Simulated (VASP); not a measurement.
# KTiO2F (P4/mmm) in VASP: further runs

Runs on KTiO2F. Level: PBEsol. Tasks: single point.

Everything below comes from runs of VASP 6.6.1. Logs are shortened: lines on timing, memory, paths and dates and some standing lists are left out, and cuts for length are marked.

## 1. The crystal as given

The structure is tetragonal, space group P4/mmm (No. 123). Conventional cell: a = 3.876 Å, b = 3.876 Å, c = 4.185 Å, α = 90.00°, β = 90.00°, γ = 90.00°. K (site symmetry 4/mmm) is surrounded by 4 F at 2.74 Å and 8 O at 2.85 Å. Ti (site symmetry 4/mmm) is surrounded by 4 O at 1.94 Å and 2 F at 2.09 Å. Around O (site symmetry mmm) lie 2 Ti at 1.94 Å. Around F (site symmetry 4/mmm) lie 2 Ti at 2.09 Å.

The cell comes from a database or a generator and needn't be the stable form of this composition.

## 2. Single point, PBEsol

Input file INCAR:

```
PREC = Accurate
ENCUT = 520
EDIFF = 1E-6
ISMEAR = 0
SIGMA = 0.01
LREAL = False
LASPH = True
NELM = 80
ALGO = Normal
ISIF = 2
LWAVE = False
LCHARG = False
GGA = PS
NBANDS = 28
```

Input file KPOINTS:

```
Automatic mesh
0
Gamma
  4 4 4
```

Input file POSCAR:

```
KTiO2F
1.0
    3.8755140000      0.0000000000      0.0000000000
    0.0000000000      3.8755140000      0.0000000000
    0.0000000000      0.0000000000      4.1848040000
K Ti O F
1 1 2 1
Direct
    0.0000000000      0.0000000000      0.0000000000
    0.5000000000      0.5000000000      0.5000000000
    0.5000000000      0.0000000000      0.5000000000
    0.0000000000      0.5000000000      0.5000000000
    0.5000000000      0.5000000000      0.0000000000
```

Potentials or basis: VASP PAW PBE potentials, release 64 (K_sv, Ti_sv, O, F).

Launch:

```bash
cat potpaw_PBE.64/K_sv/POTCAR potpaw_PBE.64/Ti_sv/POTCAR potpaw_PBE.64/O/POTCAR potpaw_PBE.64/F/POTCAR > POTCAR
mpirun -np 1 vasp_std > vasp.out
```

OUTCAR:

```text
PREC = Accurate
   ENCUT = 520
   EDIFF = 1E-6
   ISMEAR = 0
   LREAL = False
   LASPH = True
   NELM = 80
   ISIF = 2
   GGA = PS

 ion  position               nearest neighbor table
   1  0.000  0.000  0.000-   5 2.74   5 2.74   5 2.74   5 2.74   4 2.85   4 2.85   4 2.85   4 2.85
                             3 2.85   3 2.85   3 2.85   3 2.85
   2  0.500  0.500  0.500-   3 1.94   4 1.94   3 1.94   4 1.94   5 2.09   5 2.09
   3  0.500  0.000  0.500-   2 1.94   2 1.94   1 2.85   1 2.85   1 2.85   1 2.85
   4  0.000  0.500  0.500-   2 1.94   2 1.94   1 2.85   1 2.85   1 2.85   1 2.85
   5  0.500  0.500  0.000-   2 2.09   2 2.09   1 2.74   1 2.74   1 2.74   1 2.74

  LATTYP: Found a simple tetragonal cell.
 ALAT       =     3.8755140000
 C/A-ratio  =     1.0798061883

  Lattice vectors:

 A1 = (   3.8755140000,   0.0000000000,   0.0000000000)
 A2 = (   0.0000000000,   3.8755140000,   0.0000000000)
 A3 = (   0.0000000000,   0.0000000000,   4.1848040000)

Analysis of symmetry for initial positions (statically):
=====================================================================
 Subroutine PRICEL returns:
 Original cell was already a primitive cell.

 Routine SETGRP: Setting up the symmetry group for a
 simple tetragonal supercell.

 Subroutine GETGRP returns: Found 16 space group operations
 (whereof 16 operations were pure point group operations)
 out of a pool of 16 trial point group operations.

The static configuration has the point symmetry D_4h.

Analysis of symmetry for dynamics (positions and initial velocities):
=====================================================================
 Subroutine PRICEL returns:
 Original cell was already a primitive cell.

 Routine SETGRP: Setting up the symmetry group for a
 simple tetragonal supercell.

 Subroutine GETGRP returns: Found 16 space group operations
 (whereof 16 operations were pure point group operations)
 out of a pool of 16 trial point group operations.

The dynamic configuration has the point symmetry D_4h.

 Subroutine INISYM returns: Found 16 space group operations
 (whereof 16 operations are pure point group operations),
 and found     1 'primitive' translations

----------------------------------------------------------------------------------------

                                     Primitive cell

  volume of cell :      62.8541

  direct lattice vectors                    reciprocal lattice vectors
     3.875514000  0.000000000  0.000000000     0.258030290  0.000000000  0.000000000
     0.000000000  3.875514000  0.000000000     0.000000000  0.258030290  0.000000000
     0.000000000  0.000000000  4.184804000     0.000000000  0.000000000  0.238959817

  length of vectors
     3.875514000  3.875514000  4.184804000     0.258030290  0.258030290  0.238959817

  position of ions in fractional coordinates (direct lattice)
     0.000000000  0.000000000  0.000000000
     0.500000000  0.500000000  0.500000000
     0.500000000  0.000000000  0.500000000
     0.000000000  0.500000000  0.500000000
     0.500000000  0.500000000  0.000000000

  ion indices of the primitive-cell ions
   primitive index   ion index
                 1           1
                 2           2
                 3           3
                 4           4
                 5           5

----------------------------------------------------------------------------------------

 KPOINTS: Automatic mesh

Automatic generation of k-mesh.
 Grid dimensions read from file:
 generate k-points for:    4    4    4

 Generating k-lattice:

  Cartesian coordinates                     Fractional coordinates (reciprocal lattice)
     0.064507572  0.000000000  0.000000000     0.250000000  0.000000000  0.000000000
     0.000000000  0.064507572  0.000000000     0.000000000  0.250000000  0.000000000
     0.000000000  0.000000000  0.059739954     0.000000000  0.000000000  0.250000000

  Length of vectors
     0.064507572  0.064507572  0.059739954

  Shift w.r.t. Gamma in fractional coordinates (k-lattice)
     0.000000000  0.000000000  0.000000000

 Subroutine IBZKPT returns following result:
 ===========================================

 Found     18 irreducible k-points:

 Following reciprocal coordinates:
            Coordinates               Weight
  0.000000  0.000000  0.000000      1.000000
  0.250000  0.000000  0.000000      4.000000
  0.500000  0.000000  0.000000      2.000000
  0.250000  0.250000  0.000000      4.000000
  0.500000  0.250000  0.000000      4.000000
  0.500000  0.500000  0.000000      1.000000
[... 10 lines left out ...]
  0.500000  0.250000  0.500000      4.000000
  0.500000  0.500000  0.500000      1.000000
   k-points           NKPTS =     18   k-points in BZ     NKDIM =     18   number of bands    NBANDS=     28
   number of dos      NEDOS =    301   number of ions     NIONS =      5
   total plane-waves  NPLWV =  28800
   dimension x,y,z NGX =    30 NGY =   30 NGZ =   32
   dimension x,y,z NGXF=    60 NGYF=   60 NGZF=   64
   ions per type =               1   1   2   1
   NGX,Y,Z   is equivalent  to a cutoff of  12.87, 12.87, 12.71 a.u.
   NGXF,Y,Z  is equivalent  to a cutoff of  25.74, 25.74, 25.42 a.u.
 SYSTEM =  unknown system
   PREC   = accura    normal or accurate (medium, high low for compatibility)
   ISTART =      0    job   : 0-new  1-cont  2-samecut
   ICHARG =      2    charge: 1-file 2-atom 10-const
   ISPIN  =      1    spin polarized calculation?
   LNONCOLLINEAR =      F non collinear calculations
   LSORBIT =      F    spin-orbit coupling
   LASPH  =      T    aspherical Exc in radial PAW
   ENCUT  =  520.0 eV  38.22 Ry    6.18 a.u.   7.21  7.21  7.78*2*pi/ulx,y,z
   NELM   =     80;   NELMIN=  2; NELMDL= -5     # of ELM steps
   EDIFF  = 0.1E-05   stopping-criterion for ELM
   LREAL  =      F    real-space projection
   EDIFFG = 0.1E-04   stopping-criterion for IOM
   NSW    =      0    number of steps for IOM
   IBRION =     -1    ionic relax: 0-MD 1-quasi-New 2-CG
   NFREE  =      0    steps in history (QN), initial steepest desc. (CG)
   ISIF   =      2    stress and relaxation
   ISYM   =      2    0-nonsym 1-usesym 2-fastsym
   POTIM  = 0.5000    time-step for ionic-motion
   TEBEG  =    0.0;   TEEND  =   0.0 temperature during run
   PSTRESS=    0.0 pullay stress
   NELECT =      40.0000    total number of electrons
   NUPDOWN=      -1.0000    fix difference up-down
   EMIN   =  10.00;   EMAX   =-10.00  energy-range for DOS
   EFERMI =   0.00;   METHOD = LEGACY
   ISMEAR =     0;   SIGMA  =   0.01  broadening in eV -4-tet -1-fermi 0-gaus
   EFERMI_NEDOS =   21; number of points for ismear=-14 and -15
   IALGO  =     38    algorithm
   IMIX   =      4    mixing-type and parameters
     AMIX     =   0.40;   BMIX     =  1.00
     AMIX_MAG =   1.60;   BMIX_MAG =  1.00
  volume/ion in A,a.u.               =      12.57        84.83
  Fermi-wavevector in a.u.,A,eV,Ry     =   1.408154  2.661026 26.978973  1.982899
  Thomas-Fermi vector in A             =   2.530341
   LORBIT       =      0    0 simple, 1 ext, 2 COOP (PROOUT), +10 PAW based schemes
   GGA     = PS    functional components
   LHFCALC =     F    Hartree Fock is set to
   AEXX    =    0.0000 exact exchange contribution
   IVDW    =     0    specifies the selected vdW correction
   LEPSILON=     F    determine dielectric tensor
   LRPA    =     F    only Hartree local field effects (RPA)
 non-spin polarized calculation
 Gauss-broadening in eV      SIGMA  =   0.01
  energy-cutoff  :      520.00
  volume of cell :       62.85
 maximum number of plane-waves:      1712
 NGX is ok and might be reduce to    30
   NGX = 15   NGY = 15   NGZ = 15

 number of electron      40.0000011 magnetization

 Free energy of the ion-electron system (eV)
  ---------------------------------------------------
  ext. energy  EPLUGINS =         0.00000000
  ---------------------------------------------------
  free energy    TOTEN  =       -36.07596389 eV

  energy without entropy =      -36.07596389  energy(sigma->0) =      -36.07596389

 E-fermi :   3.1733     XC(G=0): -10.7680

 val. band max:        3.0048439553   @ k =   0.5000   0.5000   0.5000
 cond. band min:       3.8589570684   @ k =   0.0000   0.0000   0.0000
 fundamental gap:      0.8541131131
 Fermi energy:         3.1732568254

 k-point     1 :       0.0000    0.0000    0.0000
  band No.  band energies     occupation
      1     -54.4180      2.00000
      2     -30.9478      2.00000
      3     -30.6355      2.00000
      4     -30.6355      2.00000
      5     -25.1549      2.00000
      6     -20.8215      2.00000
[... 20 lines left out ...]
     27       9.8290      0.00000
     28      10.5127      0.00000

 k-point     2 :       0.2500    0.0000    0.0000
  band No.  band energies     occupation
      1     -54.4172      2.00000
      2     -30.9464      2.00000
      3     -30.6713      2.00000
      4     -30.6341      2.00000
      5     -25.1326      2.00000
      6     -20.8421      2.00000
[... 20 lines left out ...]
     27      10.5985      0.00000
     28      11.2662      0.00000

 k-point     3 :       0.5000    0.0000    0.0000
  band No.  band energies     occupation
      1     -54.4164      2.00000
      2     -30.9449      2.00000
      3     -30.7067      2.00000
      4     -30.6327      2.00000
      5     -25.1100      2.00000
      6     -20.8628      2.00000
[... 20 lines left out ...]
     27      12.0667      0.00000
     28      12.3193      0.00000

 k-point     4 :       0.2500    0.2500    0.0000
  band No.  band energies     occupation
      1     -54.4164      2.00000
      2     -30.9450      2.00000
      3     -30.6700      2.00000
      4     -30.6693      2.00000
      5     -25.1160      2.00000
      6     -20.8457      2.00000
[... 20 lines left out ...]
     27      11.2207      0.00000
     28      11.8465      0.00000

 k-point     5 :       0.5000    0.2500    0.0000
  band No.  band energies     occupation
      1     -54.4156      2.00000
      2     -30.9436      2.00000
      3     -30.7049      2.00000
      4     -30.6680      2.00000
      5     -25.0993      2.00000
      6     -20.8497      2.00000
[... 20 lines left out ...]
     27      12.0363      0.00000
     28      12.5467      0.00000

 k-point     6 :       0.5000    0.5000    0.0000
  band No.  band energies     occupation
      1     -54.4148      2.00000
      2     -30.9422      2.00000
      3     -30.7030      2.00000
      4     -30.7030      2.00000
      5     -25.0886      2.00000
      6     -20.8363      2.00000
[... 277 lines left out ...]
      5     -25.1014      2.00000
      6     -20.6002      2.00000
[... 20 lines left out ...]
     27      11.9865      0.00000
     28      13.0667      0.00000

 k-point    16 :       0.2500    0.2500    0.5000
  band No.  band energies     occupation
      1     -54.4156      2.00000
      2     -31.0077      2.00000
      3     -30.6686      2.00000
      4     -30.6682      2.00000
      5     -25.1046      2.00000
      6     -20.5848      2.00000
[... 20 lines left out ...]
     27      11.9843      0.00000
     28      12.2840      0.00000

 k-point    17 :       0.5000    0.2500    0.5000
  band No.  band energies     occupation
      1     -54.4148      2.00000
      2     -31.0059      2.00000
      3     -30.7033      2.00000
      4     -30.6669      2.00000
      5     -25.0907      2.00000
      6     -20.5888      2.00000
[... 20 lines left out ...]
     27      11.5661      0.00000
     28      12.0266      0.00000

 k-point    18 :       0.5000    0.5000    0.5000
  band No.  band energies     occupation
      1     -54.4140      2.00000
      2     -31.0044      2.00000
      3     -30.7017      2.00000
      4     -30.7017      2.00000
      5     -25.0799      2.00000
      6     -20.5772      2.00000
[... 20 lines left out ...]
     27      11.1032      0.00000
     28      11.1032      0.00000

------------------------ aborting loop because EDIFF is reached ----------------------------------------

  FORCE on cell =-STRESS in cart. coord.  units (eV):
  Direction    XX          YY          ZZ          XY          YZ          ZX
  --------------------------------------------------------------------------------------
  -------------------------------------------------------------------------------------
  Total       -1.8309904     -1.8309904     -1.6522878      0.0000000      0.0000000      0.0000000
  in kB      -46.6726975    -46.6726975    -42.1174945      0.0000000      0.0000000      0.0000000
  external PRESSURE =     -45.1542965 kB  Pullay stress =       0.0000000 kB

 VOLUME and BASIS-vectors are now :
 -----------------------------------------------------------------------------
  energy-cutoff  :      520.00
  volume of cell :       62.85
      direct lattice vectors                 reciprocal lattice vectors
     3.875514000  0.000000000  0.000000000     0.258030290  0.000000000  0.000000000
     0.000000000  3.875514000  0.000000000     0.000000000  0.258030290  0.000000000
     0.000000000  0.000000000  4.184804000     0.000000000  0.000000000  0.238959817

 POSITION                                       TOTAL-FORCE (eV/Angst)
 -----------------------------------------------------------------------------------
      0.00000      0.00000      0.00000         0.000000      0.000000      0.000000
      1.93776      1.93776      2.09240         0.000000      0.000000      0.000000
      1.93776      0.00000      2.09240         0.000000      0.000000      0.000000
      0.00000      1.93776      2.09240         0.000000      0.000000      0.000000
      1.93776      1.93776      0.00000         0.000000      0.000000      0.000000
 -----------------------------------------------------------------------------------
    total drift:                                0.000000      0.000000     -0.000000

  FREE ENERGIE OF THE ION-ELECTRON SYSTEM (eV)
  ---------------------------------------------------
  free  energy   TOTEN  =       -36.0759638862 eV

  energy  without entropy=      -36.0759638862  energy(sigma->0) =      -36.07596389
```

Wall time 23 s (1 thread of Intel Xeon Platinum 8488C (Sapphire Rapids), shared host); peak memory 0.19 GiB.

What came out:

```
Free energy            : -36.0760 eV
Pressure               : -4.5 GPa
Band gap on the k mesh : 0.85 eV, indirect (least direct gap 1.63 eV)
```

Stress tensor (GPa, compression positive):
```
-4.67  0.00  0.00
 0.00 -4.67  0.00
 0.00  0.00 -4.21
```

Caveat: the PAW data sets were made with another functional, which shifts forces and pressure a little.

## 3. Single point, PBEsol

Input file INCAR:

```
SYSTEM = KTiO2F
PREC = Accurate
ENCUT = 520
EDIFF = 1E-7
ISMEAR = 0
SIGMA = 0.01
LREAL = .False.
LASPH = .True.
NELM = 60
ALGO = Normal
ISIF = 2
LWAVE = .False.
LCHARG = .False.
GGA = PS
NBANDS = 28
```

Input file KPOINTS:

```
Automatic mesh
0
Gamma
  4 4 4
  0 0 0
```

POSCAR is that of step 2.

Potentials or basis: VASP PAW PBE potentials, release 64 (K_sv, Ti_sv, O, F).

Launch:

```bash
cat potpaw_PBE.64/K_sv/POTCAR potpaw_PBE.64/Ti_sv/POTCAR potpaw_PBE.64/O/POTCAR potpaw_PBE.64/F/POTCAR > POTCAR
mpirun -np 1 vasp_std > vasp.out
```

Wall time 24 s (1 thread of Intel Xeon Platinum 8488C (Sapphire Rapids), shared host); peak memory 0.19 GiB.

It converged, with:

| Quantity | Value |
| --- | --- |
| Free energy | -36.0760 eV |
| Pressure | -4.5 GPa |
| Band gap on the k mesh | 0.85 eV, indirect (least direct gap 1.63 eV) |

Stress tensor (GPa, compression positive):
```
-4.67  0.00  0.00
 0.00 -4.67  0.00
 0.00  0.00 -4.21
```

Levels at points of the mesh, in eV from the valence-band top:
```
           k point  band 18  band 19  band 20  band 21  band 22  band 23
(0.00, 0.00, 0.00)    -1.46    -0.78    -0.78     0.85     0.85     1.17
(0.50, 0.00, 0.00)    -2.02    -1.96    -1.95     0.94     2.28     2.88
(0.50, 0.50, 0.00)    -3.19    -3.19    -0.03     2.72     2.88     2.88
(0.00, 0.00, 0.50)    -1.83    -0.86    -0.86     1.22     1.54     1.54
(0.50, 0.00, 0.50)    -2.11    -1.97    -1.69     1.55     3.00     3.13
(0.50, 0.50, 0.50)    -2.16    -2.16     0.00     3.05     3.05     3.76
```

Caveat: the PAW data sets were made with another functional, which shifts forces and pressure a little. A k mesh can miss the band edges.
